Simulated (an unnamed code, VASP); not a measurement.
# CoC in two plane-wave programs, part 2 of 2

Wanted: the spread between two codes on one cell, functional and k mesh. The cell is taken from a series of runs on this material, whose earlier steps may have relaxed, scaled, displaced or heated it; both programs get it as it stands.

VASP 6.6.1 and the unnamed code.

So far: Set-up; the unnamed code: relaxation of cell and atoms, PBE.

The structure was built from a prototype and need not be the compound's stable phase.

### Step 3. VASP: relaxation of cell and atoms, PBE

Level of this step: PBE, spin-polarised from a ferromagnetic start; plane waves and PAW (Co, C) (VASP).

The same cell, functional, mesh and smearing now go to VASP, with its own data sets.

Lines of VASP's logs that name or quote its potential files are left out.

INCAR

```
SYSTEM = CoC
PREC = Accurate
ENCUT = 600
EDIFF = 1E-07
NELM = 200
ISMEAR = -1
SIGMA = 0.1
LREAL = .FALSE.
ALGO = Normal
GGA = PE
NBANDS = 22
ISPIN = 2
MAGMOM = 0.86 0.86 -0 -0
LASPH = .TRUE.
LMAXMIX = 4
LORBIT = 11
LWAVE = .FALSE.
LCHARG = .FALSE.
ISIF = 3
IBRION = 2
NSW = 80
EDIFFG = -0.005
GGA_COMPAT = .FALSE.
NELMIN = 4
KPAR = 2
```

POSCAR

```
CoC
1.0
    1.8118130000     -3.4683310000      0.0000000000
    1.8118130000      3.4683310000      0.0000000000
    0.0000000000      0.0000000000      2.5249770000
Co C
2 2
Direct
    0.8322769655      0.1677230345      0.7500000000
    0.1677230345      0.8322769655      0.2500000000
    0.5570098413      0.4429901587      0.7500000000
    0.4429901587      0.5570098413      0.2500000000
```

KPOINTS

```
Automatic mesh
0
Gamma
14 14 18
0 0 0
```

Potentials, in the order of the species: Co and C (PBE family, release 64).

Command:

```
$ mpirun -np 2 vasp_std
```

Numbers of over 12 decimals in the logs are rounded to 6 here.

The log of the run:

```text
[banner, memory and clock lines left out]
running    2 mpi-ranks, on    1 nodes
 distrk:  each k-point on    1 cores,    2 groups
 distr:  one band on    1 cores,    1 groups

 POSCAR found type information on POSCAR CoC
 POSCAR found :  2 types and       4 ions
 LDA part: xc-table for (Slater+PW92), standard interpolation
 POSCAR, INCAR and KPOINTS ok, starting setup
 FFT: planning ... GRIDC
 FFT: planning ... GRID_SOFT
 FFT: planning ... GRID
 WAVECAR not read
 entering main loop
       N       E                     dE             d eps       ncg     rms          rms(c)
DAV:   1     0.168347601538E+03    0.16835E+03   -0.13017E+04 51040   0.163E+03
DAV:   2    -0.202167547515E+02   -0.18856E+03   -0.17551E+03 51780   0.321E+02
DAV:   3    -0.340611813536E+02   -0.13844E+02   -0.13244E+02 60514   0.972E+01
DAV:   4    -0.344518324867E+02   -0.39065E+00   -0.38904E+00 55728   0.162E+01
DAV:   5    -0.344628480992E+02   -0.11016E-01   -0.11012E-01 62406   0.270E+00    0.207E+01
DAV:   6    -0.357955831058E+02   -0.13327E+01   -0.43820E+01 67024   0.107E+02    0.218E+01
DAV:   7    -0.299574732855E+02    0.58381E+01   -0.29389E+01 62620   0.800E+01    0.510E+00
DAV:   8    -0.299796931958E+02   -0.22220E-01   -0.10913E+00 54604   0.711E+00    0.242E+00
DAV:   9    -0.299674631592E+02    0.12230E-01   -0.48932E-02 78094   0.221E+00    0.959E-01
DAV:  10    -0.299675089045E+02   -0.45745E-04   -0.68420E-03 67678   0.741E-01    0.267E-01
DAV:  11    -0.299678068373E+02   -0.29793E-03   -0.96366E-04 74340   0.383E-01    0.127E-01
DAV:  12    -0.299678915032E+02   -0.84666E-04   -0.17413E-04 65222   0.132E-01    0.612E-02
DAV:  13    -0.299679341991E+02   -0.42696E-04   -0.62546E-05 75304   0.940E-02    0.542E-02
DAV:  14    -0.299679421826E+02   -0.79836E-05   -0.34411E-05 70622   0.779E-02    0.978E-03
DAV:  15    -0.299679432849E+02   -0.11022E-05   -0.37708E-06 58452   0.152E-02    0.871E-03
DAV:  16    -0.299679434352E+02   -0.15037E-06   -0.93255E-07 62970   0.131E-02    0.219E-03
DAV:  17    -0.299679435482E+02   -0.11292E-06   -0.76724E-08 29452   0.349E-03    0.106E-03
DAV:  18    -0.299679435919E+02   -0.43699E-07   -0.16860E-08 27438   0.156E-03
   1 F= -.29967944E+02 E0= -.29901433E+02  d E =-.299679E+02  mag=     1.5964
[... from here on, the cycles between the ionic steps are left out ...]
   2 F= -.29968096E+02 E0= -.29900547E+02  d E =-.152752E-03  mag=     1.7219
   3 F= -.29970013E+02 E0= -.29902969E+02  d E =-.206940E-02  mag=     1.6595
   4 F= -.29970247E+02 E0= -.29903219E+02  d E =-.233660E-03  mag=     1.6675
   5 F= -.29970260E+02 E0= -.29903237E+02  d E =-.247144E-03  mag=     1.6701
   6 F= -.29970381E+02 E0= -.29903394E+02  d E =-.121023E-03  mag=     1.6756
   7 F= -.29970381E+02 E0= -.29903399E+02  d E =-.121319E-03  mag=     1.6761
   8 F= -.29970382E+02 E0= -.29903398E+02  d E =-.121436E-03  mag=     1.6761
 curvature:  -0.43 expect dE=-0.746E-05 dE for cont linesearch -0.322E-08
 trial: gam= 0.04973 g(F)=  0.310E-05 g(S)=  0.145E-04 ort = 0.203E-05 (trialstep = 0.775E+00)
 search vector abs. value=  0.191E-04
 bond charge predicted
       N       E                     dE             d eps       ncg     rms          rms(c)
DAV:   1    -0.299704121706E+02   -0.30607E-04   -0.10801E-03 58162   0.284E-01    0.391E-02
DAV:   2    -0.299704050217E+02    0.71489E-05   -0.15039E-04 61666   0.188E-01    0.283E-02
DAV:   3    -0.299703917841E+02    0.13238E-04   -0.45234E-05 65928   0.112E-01    0.118E-02
DAV:   4    -0.299703899188E+02    0.18653E-05   -0.61235E-06 65824   0.221E-02    0.360E-03
DAV:   5    -0.299703898265E+02    0.92329E-07   -0.30940E-07 47974   0.595E-03
   9 F= -.29970390E+02 E0= -.29903399E+02  d E =-.825926E-05  mag=     1.6766
 trial-energy change:   -0.000008  1 .order   -0.000009   -0.000014   -0.000004
 step:   1.0890(harm=  1.0890)  dis= 0.00032  next Energy=   -29.970391 (dE=-0.961E-05)
 reached required accuracy - stopping structural energy minimisation
```

From OUTCAR (step 3):

```text
ion  position               nearest neighbor table
   1  0.832  0.168  0.750-   3 1.91   4 2.34   4 2.34   4 2.34   4 2.34   3 2.39   3 2.39   2 2.49
                             2 2.49   2 2.49   2 2.49   2 2.65   2 2.65
   2  0.168  0.832  0.250-   4 1.91   3 2.34   3 2.34   3 2.34   3 2.34   4 2.39   4 2.39   1 2.49
                             1 2.49   1 2.49   1 2.49   1 2.65   1 2.65
   3  0.557  0.443  0.750-   4 1.49   4 1.49   1 1.91   2 2.34   2 2.34   2 2.34   2 2.34   1 2.39
                             1 2.39
   4  0.443  0.557  0.250-   3 1.49   3 1.49   2 1.91   1 2.34   1 2.34   1 2.34   1 2.34   2 2.39
                             2 2.39

  LATTYP: Found a base centered orthorhombic cell.
 ALAT       =     3.6236260000
 B/A-ratio  =     1.9142875120
 C/A-ratio  =     0.6968094941

 Subroutine GETGRP returns: Found  8 space group operations
 (whereof  4 operations were pure point group operations)

The static configuration has the point symmetry C_2h.
 The point group associated with its full space group is D_2h.

 Found    570 irreducible k-points:

   k-points           NKPTS =    570   k-points in BZ     NKDIM =    570   number of bands    NBANDS=     22

   dimension x,y,z NGX =    32 NGY =   32 NGZ =   20
   dimension x,y,z NGXF=    64 NGYF=   64 NGZF=   40

   ENCUT  =  600.0 eV  44.10 Ry    6.64 a.u.   7.82  7.82  5.04*2*pi/ulx,y,z

   NELECT =      26.0000    total number of electrons

 k-points in reciprocal lattice and weights: Automatic mesh
   0.00000000  0.00000000  0.00000000       0.000
   0.07142857  0.00000000  0.00000000       0.001
   0.14285714  0.00000000  0.00000000       0.001
   0.21428571  0.00000000  0.00000000       0.001
   0.28571429  0.00000000  0.00000000       0.001
   0.35714286  0.00000000  0.00000000       0.001
   0.42857143  0.00000000  0.00000000       0.001
   0.50000000  0.00000000  0.00000000       0.001
   0.07142857  0.07142857  0.00000000       0.001
[...]
-0.42857143  0.42857143  0.50000000       0.001
   0.50000000  0.50000000  0.50000000       0.000

 average (electrostatic) potential at core
       1 -77.4930       2 -77.4930       3 -45.2587       4 -45.2587

 E-fermi :  11.2563

 spin component 1
 k-point     1 :       0.0000    0.0000    0.0000
  band No.  band energies     occupation
    ...
      9       8.9901      1.00000
     10       9.1944      1.00000
     11       9.4375      1.00000
     12      10.2436      0.99996
     13      10.4130      0.99978
     14      11.8263      0.00333
     15      12.1641      0.00011
     16      12.8415      0.00000
     17      13.4625      0.00000
     18      18.0849      0.00000
    ...

 k-point     2 :       0.0714    0.0000    0.0000
  band No.  band energies     occupation
    ...
      9       8.9569      1.00000
     10       9.1843      1.00000
     11       9.4236      1.00000
     12      10.2694      0.99995
     13      10.4394      0.99972
     14      11.5306      0.06048
     15      11.8332      0.00311
     16      13.1545      0.00000
     17      13.8135      0.00000
     18      18.0797      0.00000
    ...

 k-point     3 :       0.1429    0.0000    0.0000
  band No.  band energies     occupation
    ...
     10       9.1639      1.00000
     11       9.3989      1.00000
     12      10.3318      0.99990
     13      10.5008      0.99948
     14      11.0023      0.92692
     15      11.3647      0.25288
     16      13.6020      0.00000
     17      14.5398      0.00000
     18      18.0593      0.00000
     19      20.6793      0.00000
    ...

 k-point     4 :       0.2143    0.0000    0.0000
  band No.  band energies     occupation
    ...
     11       9.4096      1.00000
     12      10.4041      0.99980
     13      10.5483      0.99916
     14      10.5560      0.99909
     15      10.9940      0.93233
     16      14.0299      0.00000
     17      15.3771      0.00000
     18      18.0181      0.00000
     19      20.7179      0.00000
     20      21.3470      0.00000
    ...

 k-point     5 :       0.2857    0.0000    0.0000
  band No.  band energies     occupation
    ...
     11       9.4964      1.00000
     12      10.2418      0.99996
     13      10.4607      0.99965
     14      10.5722      0.99893
     15      10.7661      0.99262
     16      14.4705      0.00000
     17      16.2051      0.00000
     18      17.9608      0.00000
     19      20.6735      0.00000
     20      21.2194      0.00000
    ...

 k-point     6 :       0.3571    0.0000    0.0000
  band No.  band energies     occupation
    ...
     11       9.6536      1.00000
     12      10.0555      0.99999
     13      10.4441      0.99970
     14      10.5764      0.99889
     15      10.6678      0.99723
     16      14.9336      0.00000
     17      16.8820      0.00000
     18      17.9047      0.00000
     19      20.6170      0.00000
     20      21.2018      0.00000
    ...

  Total        0.0131189     -0.0109109     -0.0071451      0.0000000      0.0000000      0.0000000
  in kB        0.6564438     -0.5459574     -0.3575252      0.0000000      0.0000000      0.0000000
  external PRESSURE =      -0.0823463 kB  Pullay stress =       0.0000000 kB

  energy-cutoff  :      600.00
  volume of cell :       32.02
      direct lattice vectors                 reciprocal lattice vectors
     1.815112974 -3.487739903 -0.000000000     0.275464947 -0.143359314 -0.000000000
     1.815112974  3.487739903  0.000000000     0.275464947  0.143359314  0.000000000
     0.000000000 -0.000000000  2.528912289     0.000000000 -0.000000000  0.395426921

 POSITION                                       TOTAL-FORCE (eV/Angst)
 -----------------------------------------------------------------------------------
      1.81511     -2.31336      1.89668         0.000000      0.000322      0.000000
      1.81511      2.31336      0.63223         0.000000     -0.000322     -0.000000
      1.81511     -0.39358      1.89668         0.000000      0.001019      0.000000
      1.81511      0.39358      0.63223         0.000000     -0.001019     -0.000000
 -----------------------------------------------------------------------------------
    total drift:                                0.000000      0.000000     -0.000000

  FREE ENERGIE OF THE ION-ELECTRON SYSTEM (eV)
  ---------------------------------------------------
  free  energy   TOTEN  =       -29.9703898265 eV

  energy  without entropy=      -29.8364080098  energy(sigma->0) =      -29.90339892

 reached required accuracy - stopping structural energy minimisation

 total charge
# of ion       s       p       d       tot
------------------------------------------
    1        0.416   0.533   7.468   8.417
    2        0.416   0.533   7.468   8.417
    3        0.848   1.591   0.000   2.439
    4        0.848   1.591   0.000   2.439
--------------------------------------------------
tot          2.528   4.248  14.936  21.711

 magnetization (x)
# of ion       s       p       d       tot
------------------------------------------
    1        0.000  -0.003   0.858   0.854
    2        0.000  -0.003   0.858   0.854
    3        0.003  -0.010   0.000  -0.007
    4        0.003  -0.010   0.000  -0.007
--------------------------------------------------
tot          0.006  -0.026   1.715   1.695

[... 6 further parts left out ...]
```

CONTCAR:

```
CoC
   1.00000000000000
     1.8151129742904943   -3.4877399030011653   -0.0000000000000000
     1.8151129742904943    3.4877399030011653    0.0000000000000000
     0.0000000000000000   -0.0000000000000000    2.5289122893534168
  Co              C
     2     2
Direct
     0.8316416350309767    0.1683583649690234    0.7500000000000000
     0.1683583649690234    0.8316416350309767    0.2500000000000000
     0.5564233130318605    0.4435766869681393    0.7500000000000000
     0.4435766869681393    0.5564233130318605    0.2500000000000000
```

The magnetic state follows from one typed start and may not be the lowest. The run keeps the 8 symmetry operations of its start, so it cannot find a distortion of lower symmetry.

### Step 4. Comparison

Known differences besides the potentials themselves: VASP starts from the moments at which the unnamed code ended; the data sets hold 42 valence electrons in the unnamed code (on its default PAW (the set named soft_2) files) and 26 in VASP; the cutoff is 420 eV in the unnamed code and 600 eV in VASP; the unnamed code adds a Pulay correction to the stress that steers its cell, VASP none; site moments are counted in spheres of each program's own size. Total energies have different zeros and are not compared.

Compared:

```tsv
quantity	unnamed code	VASP	difference
volume (Å³)	32.18	32.02	+0.52 %
edge a after relaxation, in the typed setting (Å)	3.938	3.932	+0.16 %
edge c after relaxation, in the typed setting (Å)	2.526	2.529	-0.11 %
total moment (μB)	1.76	1.68	+0.08
moment on Co1 (μB)	0.86	0.85	+0.01
moment on Co2 (μB)	0.86	0.85	+0.01
```

### Step 5. Summary of results

* difference in volume (relaxation of cell and atoms, PBE): 0.52 %

The difference in volume is 0.52 % (relaxation of cell and atoms, PBE), within the 1.2 % picked in this series as the mark of a large difference, as far as the stopping tolerances let one tell. The data sets hold unlike numbers of valence electrons (42 in the unnamed code and 26 in VASP), so part of the differences may come from the potentials. How closely two codes agree says nothing of how well the functional describes the real material.

[Lines on the potential files, build, host, timing and source positions are cut from VASP's logs without a mark.]

[Logs are printed without paths, hosts, clocks, repeated set-up lines and the standing remarks that a program may print on its own settings, such as how far it seeks lower states.]

[Hosts, paths, dates, database ids (printed as entryN), source tags and the programs' standing remarks are cut or masked in the printed files.]

[VASP runs that did not converge can be left out without a line of their own.]
